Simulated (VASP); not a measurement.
# YPb3 (Pm-3m) in VASP: notebook

The runs below take YPb3 through single point, with r2SCAN.

All numbers are computed with VASP 6.6.1; they aren't measurements. Logs are shortened: lines on timing, memory, paths and dates and some standing lists are left out, and cuts for length are marked.

## Step 1: The cell of the first run

The structure is cubic, space group Pm-3m (No. 221). Conventional cell: a = 4.895 Å, b = 4.895 Å, c = 4.895 Å, α = 90.00°, β = 90.00°, γ = 90.00°. Within 4.5 Å of Y (site symmetry m-3m) lie 12 Pb at 3.46 Å. Within 4.5 Å of Pb (site symmetry 4/mmm) lie 4 Y at 3.46 Å and 8 Pb at 3.46 Å.

## Step 2: Single point, r2SCAN

Contents of POSCAR:

```
YPb3
1.0
    4.8946651600      0.0000000000      0.0000000000
    0.0000000000      4.8946651600      0.0000000000
    0.0000000000      0.0000000000      4.8946651600
Y Pb
1 3
Direct
    0.0000000000      0.0000000000      0.0000000000
    0.0000000000      0.5000000000      0.5000000000
    0.5000000000      0.0000000000      0.5000000000
    0.5000000000      0.5000000000      0.0000000000
```

Contents of INCAR.step1:

```
ALGO = Normal
EDIFF = 1E-4
ENCUT = 520
GGA = PE
ISMEAR = -1
LASPH = T
LCHARG = F
LREAL = F
LWAVE = T
NBANDS = 34
NELM = 60
PREC = Accurate
SIGMA = 0.1
```

Contents of INCAR.step2:

```
ALGO = Normal
EDIFF = 1E-6
ENCUT = 520
ISIF = 2
ISMEAR = -1
ISTART = 1
LASPH = T
LCHARG = F
LMIXTAU = T
LREAL = F
LWAVE = F
METAGGA = R2SCAN
NBANDS = 34
NELM = 60
PREC = Accurate
SIGMA = 0.1
```

Contents of KPOINTS:

```
k-points
0
Gamma
  7 7 7
```

Potentials or basis: VASP PAW PBE potentials, release 64 (Y_sv, Pb_d).

Launch:

```sh
$ cat potpaw_PBE.64/Y_sv/POTCAR potpaw_PBE.64/Pb_d/POTCAR > POTCAR
$ cp INCAR.step1 INCAR
$ mpirun -np 1 vasp_std > vasp.out
$ cp INCAR.step2 INCAR
$ mpirun -np 1 vasp_std > vasp.out
```

OUTCAR:

```text
EDIFF = 1E-6
   ENCUT = 520
   ISIF = 2
   ISMEAR = -1
   ISTART = 1
   LASPH = T
   LREAL = F
   METAGGA = R2SCAN
   NELM = 60
   PREC = Accurate

 ion  position               nearest neighbor table
   1  0.000  0.000  0.000-   2 3.46   3 3.46   4 3.46   2 3.46   3 3.46   2 3.46   4 3.46   2 3.46
                             3 3.46   4 3.46   3 3.46   4 3.46
   2  0.000  0.500  0.500-   1 3.46   3 3.46   4 3.46   1 3.46   4 3.46   1 3.46   3 3.46   1 3.46
                             3 3.46   4 3.46   4 3.46   3 3.46
   3  0.500  0.000  0.500-   1 3.46   2 3.46   4 3.46   1 3.46   4 3.46   2 3.46   4 3.46   4 3.46
                             1 3.46   2 3.46   1 3.46   2 3.46
   4  0.500  0.500  0.000-   1 3.46   2 3.46   3 3.46   2 3.46   3 3.46   1 3.46   3 3.46   3 3.46
                             1 3.46   2 3.46   2 3.46   1 3.46

  LATTYP: Found a simple cubic cell.
 ALAT       =     4.8946651600

  Lattice vectors:

 A1 = (   4.8946651600,   0.0000000000,   0.0000000000)
 A2 = (   0.0000000000,   4.8946651600,   0.0000000000)
 A3 = (   0.0000000000,   0.0000000000,   4.8946651600)

Analysis of symmetry for initial positions (statically):
=====================================================================
 Subroutine PRICEL returns:
 Original cell was already a primitive cell.

 Routine SETGRP: Setting up the symmetry group for a
 simple cubic supercell.

 Subroutine GETGRP returns: Found 48 space group operations
 (whereof 48 operations were pure point group operations)
 out of a pool of 48 trial point group operations.

The static configuration has the point symmetry O_h .

Analysis of symmetry for dynamics (positions and initial velocities):
=====================================================================
 Subroutine PRICEL returns:
 Original cell was already a primitive cell.

 Routine SETGRP: Setting up the symmetry group for a
 simple cubic supercell.

 Subroutine GETGRP returns: Found 48 space group operations
 (whereof 48 operations were pure point group operations)
 out of a pool of 48 trial point group operations.

The dynamic configuration has the point symmetry O_h .

 Subroutine INISYM returns: Found 48 space group operations
 (whereof 48 operations are pure point group operations),
 and found     1 'primitive' translations

----------------------------------------------------------------------------------------

                                     Primitive cell

  volume of cell :     117.2651

  direct lattice vectors                    reciprocal lattice vectors
     4.894665160  0.000000000  0.000000000     0.204304067  0.000000000  0.000000000
     0.000000000  4.894665160  0.000000000     0.000000000  0.204304067  0.000000000
     0.000000000  0.000000000  4.894665160     0.000000000  0.000000000  0.204304067

  length of vectors
     4.894665160  4.894665160  4.894665160     0.204304067  0.204304067  0.204304067

  position of ions in fractional coordinates (direct lattice)
     0.000000000  0.000000000  0.000000000
     0.000000000  0.500000000  0.500000000
     0.500000000  0.000000000  0.500000000
     0.500000000  0.500000000  0.000000000

  ion indices of the primitive-cell ions
   primitive index   ion index
                 1           1
                 2           2
                 3           3
                 4           4

----------------------------------------------------------------------------------------

 KPOINTS: k-points

Automatic generation of k-mesh.
 Grid dimensions read from file:
 generate k-points for:    7    7    7

 Generating k-lattice:

  Cartesian coordinates                     Fractional coordinates (reciprocal lattice)
     0.029186295  0.000000000  0.000000000     0.142857143  0.000000000  0.000000000
     0.000000000  0.029186295  0.000000000     0.000000000  0.142857143  0.000000000
     0.000000000  0.000000000  0.029186295     0.000000000  0.000000000  0.142857143

  Length of vectors
     0.029186295  0.029186295  0.029186295

  Shift w.r.t. Gamma in fractional coordinates (k-lattice)
     0.000000000  0.000000000  0.000000000

 Subroutine IBZKPT returns following result:
 ===========================================

 Found     20 irreducible k-points:

 Following reciprocal coordinates:
            Coordinates               Weight
  0.000000  0.000000  0.000000      1.000000
  0.142857  0.000000  0.000000      6.000000
  0.285714  0.000000  0.000000      6.000000
  0.428571  0.000000  0.000000      6.000000
  0.142857  0.142857  0.000000     12.000000
  0.285714  0.142857  0.000000     24.000000
[... 12 lines left out ...]
  0.428571  0.428571  0.285714     24.000000
  0.428571  0.428571  0.428571      8.000000
   k-points           NKPTS =     20   k-points in BZ     NKDIM =     20   number of bands    NBANDS=     34
   number of dos      NEDOS =    301   number of ions     NIONS =      4
   total plane-waves  NPLWV =  46656
   dimension x,y,z NGX =    36 NGY =   36 NGZ =   36
   dimension x,y,z NGXF=    72 NGYF=   72 NGZF=   72
   ions per type =               1   3
   NGX,Y,Z   is equivalent  to a cutoff of  12.23, 12.23, 12.23 a.u.
   NGXF,Y,Z  is equivalent  to a cutoff of  24.45, 24.45, 24.45 a.u.
 SYSTEM =  unknown system
   PREC   = accura    normal or accurate (medium, high low for compatibility)
   ISTART =      1    job   : 0-new  1-cont  2-samecut
   ICHARG =      0    charge: 1-file 2-atom 10-const
   ISPIN  =      1    spin polarized calculation?
   LNONCOLLINEAR =      F non collinear calculations
   LSORBIT =      F    spin-orbit coupling
   LASPH  =      T    aspherical Exc in radial PAW
   ENCUT  =  520.0 eV  38.22 Ry    6.18 a.u.   9.10  9.10  9.10*2*pi/ulx,y,z
   NELM   =     60;   NELMIN=  2; NELMDL=  0     # of ELM steps
   EDIFF  = 0.1E-05   stopping-criterion for ELM
   LREAL  =      F    real-space projection
   EDIFFG = 0.1E-04   stopping-criterion for IOM
   NSW    =      0    number of steps for IOM
   IBRION =     -1    ionic relax: 0-MD 1-quasi-New 2-CG
   NFREE  =      0    steps in history (QN), initial steepest desc. (CG)
   ISIF   =      2    stress and relaxation
   ISYM   =      2    0-nonsym 1-usesym 2-fastsym
   POTIM  = 0.5000    time-step for ionic-motion
   TEBEG  =    0.0;   TEEND  =   0.0 temperature during run
   PSTRESS=    0.0 pullay stress
   NELECT =      53.0000    total number of electrons
   NUPDOWN=      -1.0000    fix difference up-down
   EMIN   =  10.00;   EMAX   =-10.00  energy-range for DOS
   EFERMI =   0.00;   METHOD = LEGACY
   ISMEAR =    -1;   SIGMA  =   0.10  broadening in eV -4-tet -1-fermi 0-gaus
   EFERMI_NEDOS =   21; number of points for ismear=-14 and -15
   IALGO  =     38    algorithm
   IMIX   =      4    mixing-type and parameters
     AMIX     =   0.40;   BMIX     =  1.00
     AMIX_MAG =   1.60;   BMIX_MAG =  1.00
  volume/ion in A,a.u.               =      29.32       197.84
  Fermi-wavevector in a.u.,A,eV,Ry     =   1.256349  2.374156 21.475627  1.578414
  Thomas-Fermi vector in A             =   2.390062
   LORBIT       =      0    0 simple, 1 ext, 2 COOP (PROOUT), +10 PAW based schemes
   METAGGA = R2SCAN    functional components
   LHFCALC =     F    Hartree Fock is set to
   AEXX    =    0.0000 exact exchange contribution
   IVDW    =     0    specifies the selected vdW correction
   LEPSILON=     F    determine dielectric tensor
   LRPA    =     F    only Hartree local field effects (RPA)
 non-spin polarized calculation
  energy-cutoff  :      520.00
  volume of cell :      117.27
 maximum number of plane-waves:      3173
   NGX = 19   NGY = 19   NGZ = 19

 number of electron      52.9999994 magnetization

 Free energy of the ion-electron system (eV)
  ---------------------------------------------------
  ext. energy  EPLUGINS =         0.00000000
  ---------------------------------------------------
  free energy    TOTEN  =      -190.67224630 eV

  energy without entropy =     -190.61615311  energy(sigma->0) =     -190.64419971

 E-fermi :   6.8176     XC(G=0): -10.9971

 val. band max:        6.7596236981   @ k =   0.2857   0.2857   0.0000
 cond. band min:       6.9709652009   @ k =   0.4286   0.4286   0.0000
 fundamental gap:      0.2113415028
 Fermi energy:         6.8176438275

 k-point     1 :       0.0000    0.0000    0.0000
  band No.  band energies     occupation
      1     -38.5212      2.00000
      2     -17.8239      2.00000
      3     -17.8239      2.00000
      4     -17.8239      2.00000
      5     -10.9135      2.00000
      6     -10.9135      2.00000
[... 26 lines left out ...]
     33       8.7766      0.00000
     34       8.7766      0.00000

 k-point     2 :       0.1429    0.0000    0.0000
  band No.  band energies     occupation
      1     -38.5212      2.00000
      2     -17.8275      2.00000
      3     -17.8242      2.00000
      4     -17.8242      2.00000
      5     -10.9097      2.00000
      6     -10.8916      2.00000
[... 26 lines left out ...]
     33       9.6532      0.00000
     34      10.2142      0.00000

 k-point     3 :       0.2857    0.0000    0.0000
  band No.  band energies     occupation
      1     -38.5210      2.00000
      2     -17.8356      2.00000
      3     -17.8250      2.00000
      4     -17.8250      2.00000
      5     -10.9007      2.00000
      6     -10.8487      2.00000
[... 26 lines left out ...]
     33       9.9477      0.00000
     34      10.5091      0.00000
[... 556 lines left out ...]
 k-point    19 :       0.4286    0.4286    0.2857
  band No.  band energies     occupation
      1     -38.5205      2.00000
      2     -17.8361      2.00000
      3     -17.8354      2.00000
      4     -17.8316      2.00000
      5     -10.8131      2.00000
      6     -10.7854      2.00000
[... 26 lines left out ...]
     33      10.8220      0.00000
     34      11.8998      0.00000

 k-point    20 :       0.4286    0.4286    0.4286
  band No.  band energies     occupation
      1     -38.5204      2.00000
      2     -17.8348      2.00000
      3     -17.8340      2.00000
      4     -17.8340      2.00000
      5     -10.8168      2.00000
      6     -10.8007      2.00000
[... 26 lines left out ...]
     33      12.3032      0.00000
     34      12.3101      0.00000

------------------------ aborting loop because EDIFF is reached ----------------------------------------

  FORCE on cell =-STRESS in cart. coord.  units (eV):
  Direction    XX          YY          ZZ          XY          YZ          ZX
  --------------------------------------------------------------------------------------
  -------------------------------------------------------------------------------------
  Total       -0.7933828     -0.7933828     -0.7933828      0.0000000      0.0000000     -0.0000000
  in kB      -10.8398779    -10.8398779    -10.8398779      0.0000000      0.0000000     -0.0000000
  external PRESSURE =     -10.8398779 kB  Pullay stress =       0.0000000 kB

 VOLUME and BASIS-vectors are now :
 -----------------------------------------------------------------------------
  energy-cutoff  :      520.00
  volume of cell :      117.27
      direct lattice vectors                 reciprocal lattice vectors
     4.894665160  0.000000000  0.000000000     0.204304067  0.000000000  0.000000000
     0.000000000  4.894665160  0.000000000     0.000000000  0.204304067  0.000000000
     0.000000000  0.000000000  4.894665160     0.000000000  0.000000000  0.204304067

 POSITION                                       TOTAL-FORCE (eV/Angst)
 -----------------------------------------------------------------------------------
      0.00000      0.00000      0.00000         0.000000      0.000000      0.000000
      0.00000      2.44733      2.44733         0.000000      0.000000      0.000000
      2.44733      0.00000      2.44733         0.000000      0.000000      0.000000
      2.44733      2.44733      0.00000         0.000000      0.000000      0.000000
 -----------------------------------------------------------------------------------
    total drift:                                0.000000      0.000000      0.000000

  FREE ENERGIE OF THE ION-ELECTRON SYSTEM (eV)
  ---------------------------------------------------
  free  energy   TOTEN  =      -190.6722463040 eV

  energy  without entropy=     -190.6161531081  energy(sigma->0) =     -190.64419971
```

Wall time 8.5 min (1 thread of Intel Xeon 8259CL, shared host); peak memory 0.26 GiB.

Results:

- Free energy: -190.6722 eV
- Pressure: -1.1 GPa
- Band gap on the k mesh: zero (an odd number of electrons rules out a gap without spin polarisation)

Caveat: the PAW data sets were made with another functional, which shifts forces and pressure a little; spin-orbit coupling is left out, which moves the levels of the heavy elements.

## Step 3: Single point, r2SCAN

This run uses another cell than the first one, of 29.89 Å³/atom.

Contents of POSCAR:

```
YPb3
1.0
    4.9264495900      0.0000000000      0.0000000000
    0.0000000000      4.9264495900      0.0000000000
    0.0000000000      0.0000000000      4.9264495900
Y Pb
1 3
Direct
    0.0000000000      0.0000000000      0.0000000000
    0.0000000000      0.5000000000      0.5000000000
    0.5000000000      0.0000000000      0.5000000000
    0.5000000000      0.5000000000      0.0000000000
```

Contents of INCAR.step1:

```
PREC = Accurate
ENCUT = 520
ISMEAR = -1
SIGMA = 0.1
LREAL = F
LASPH = T
NELM = 80
NBANDS = 34
GGA = PE
ALGO = Normal
EDIFF = 1E-4
LWAVE = T
LCHARG = F
```

Contents of INCAR.step2:

```
PREC = Accurate
ENCUT = 520
EDIFF = 1E-6
ISMEAR = -1
SIGMA = 0.1
LREAL = F
LASPH = T
NELM = 80
ALGO = Normal
ISIF = 2
LWAVE = F
LCHARG = F
METAGGA = R2SCAN
LMIXTAU = T
NBANDS = 34
ISTART = 1
```

Contents of KPOINTS:

```
regular mesh
0
Gamma
  7 7 7
```

Potentials or basis: VASP PAW PBE potentials, release 64 (Y_sv, Pb_d).

Launch:

```sh
$ cat potpaw_PBE.64/Y_sv/POTCAR potpaw_PBE.64/Pb_d/POTCAR > POTCAR
$ cp INCAR.step1 INCAR
$ mpirun -np 1 vasp_std > vasp.out
$ cp INCAR.step2 INCAR
$ mpirun -np 1 vasp_std > vasp.out
```

Run time: 9.9 min. Hardware: 1 thread of Intel Xeon 8259CL, shared host; peak memory 0.31 GiB.

Results (log left out):

```
Free energy            : -190.6510 eV
Pressure               : -2.0 GPa
Band gap on the k mesh : zero (an odd number of electrons rules out a gap without spin polarisation)
```

Levels at points of the mesh, in eV from the Fermi level:
```csv
k point,band 24,band 25,band 26,band 27,band 28,band 29
"(0.00, 0.00, 0.00)",-2.84,-2.84,1.51,1.51,1.51,1.57
```

Caveat: the PAW data sets were made with another functional, which shifts forces and pressure a little; spin-orbit coupling is left out, which moves the levels of the heavy elements.

## Step 4: Single point, r2SCAN

This run uses another cell than the first one, of 30.47 Å³/atom.

Contents of POSCAR:

```
YPb3
1.0
    4.9578291000      0.0000000000      0.0000000000
    0.0000000000      4.9578291000      0.0000000000
    0.0000000000      0.0000000000      4.9578291000
Y Pb
1 3
Direct
    0.0000000000      0.0000000000      0.0000000000
    0.0000000000      0.5000000000      0.5000000000
    0.5000000000      0.0000000000      0.5000000000
    0.5000000000      0.5000000000      0.0000000000
```

Contents of INCAR.step1:

```
PREC = Accurate
ENCUT = 520
ISMEAR = -1
SIGMA = 0.1
LREAL = False
LASPH = True
NELM = 100
NBANDS = 34
GGA = PE
ALGO = Normal
EDIFF = 1E-4
LWAVE = True
LCHARG = False
```

Contents of INCAR.step2:

```
PREC = Accurate
ENCUT = 520
EDIFF = 1E-6
ISMEAR = -1
SIGMA = 0.1
LREAL = False
LASPH = True
NELM = 100
ALGO = Normal
ISIF = 2
LWAVE = False
LCHARG = True
METAGGA = R2SCAN
LMIXTAU = True
LELF = True
LVHAR = True
NBANDS = 34
ISTART = 1
```

KPOINTS is that of step 3.

Launch:

```sh
$ cat potpaw_PBE.64/Y_sv/POTCAR potpaw_PBE.64/Pb_d/POTCAR > POTCAR
$ cp INCAR.step1 INCAR
$ mpirun -np 1 vasp_std > vasp.out
$ cp INCAR.step2 INCAR
$ mpirun -np 1 vasp_std > vasp.out
```

It took 12 min on 1 thread of Intel Xeon 8259CL, shared host; peak memory 0.31 GiB.

The run converged. Its results:

| Quantity | Value |
| --- | --- |
| Free energy | -190.6173 eV |
| Pressure | -2.8 GPa |
| Band gap on the k mesh | zero (an odd number of electrons rules out a gap without spin polarisation) |

Levels at points of the mesh, in eV from the Fermi level:
```tsv
k point	band 23	band 24	band 25	band 26	band 27	band 28	band 29	band 30
(0.00, 0.00, 0.00)	-2.78	-2.78	-2.78	1.49	1.49	1.49	1.54	1.54
```

Caveat: the PAW data sets were made with another functional, which shifts forces and pressure a little; spin-orbit coupling is left out, which moves the levels of the heavy elements.

## Step 5: Overview

| cell | gap on the mesh (eV) | pressure (GPa) |
| --- | --- | --- |
| a = 4.895 Å, 4 atoms | none | -1.1 |
| a = 4.926 Å, 4 atoms | none | -2.0 |
| a = 4.958 Å, 4 atoms | none | -2.8 |

Alike in all rows: task single point; level r2SCAN; potentials or basis VASP PAW PBE potentials, release 64 (Y_sv, Pb_d); no spin polarisation; k mesh 7 × 7 × 7; cutoff (eV) 520; smearing fermi-dirac 0.1 eV.

Caveats: the PAW data sets were made with another functional, which shifts forces and pressure a little; spin-orbit coupling is left out, which moves the levels of the heavy elements.

Absolute energies hang on the potentials; compare differences alone.

The gap in the log of VASP goes by the Fermi energy; the results here count the filled bands.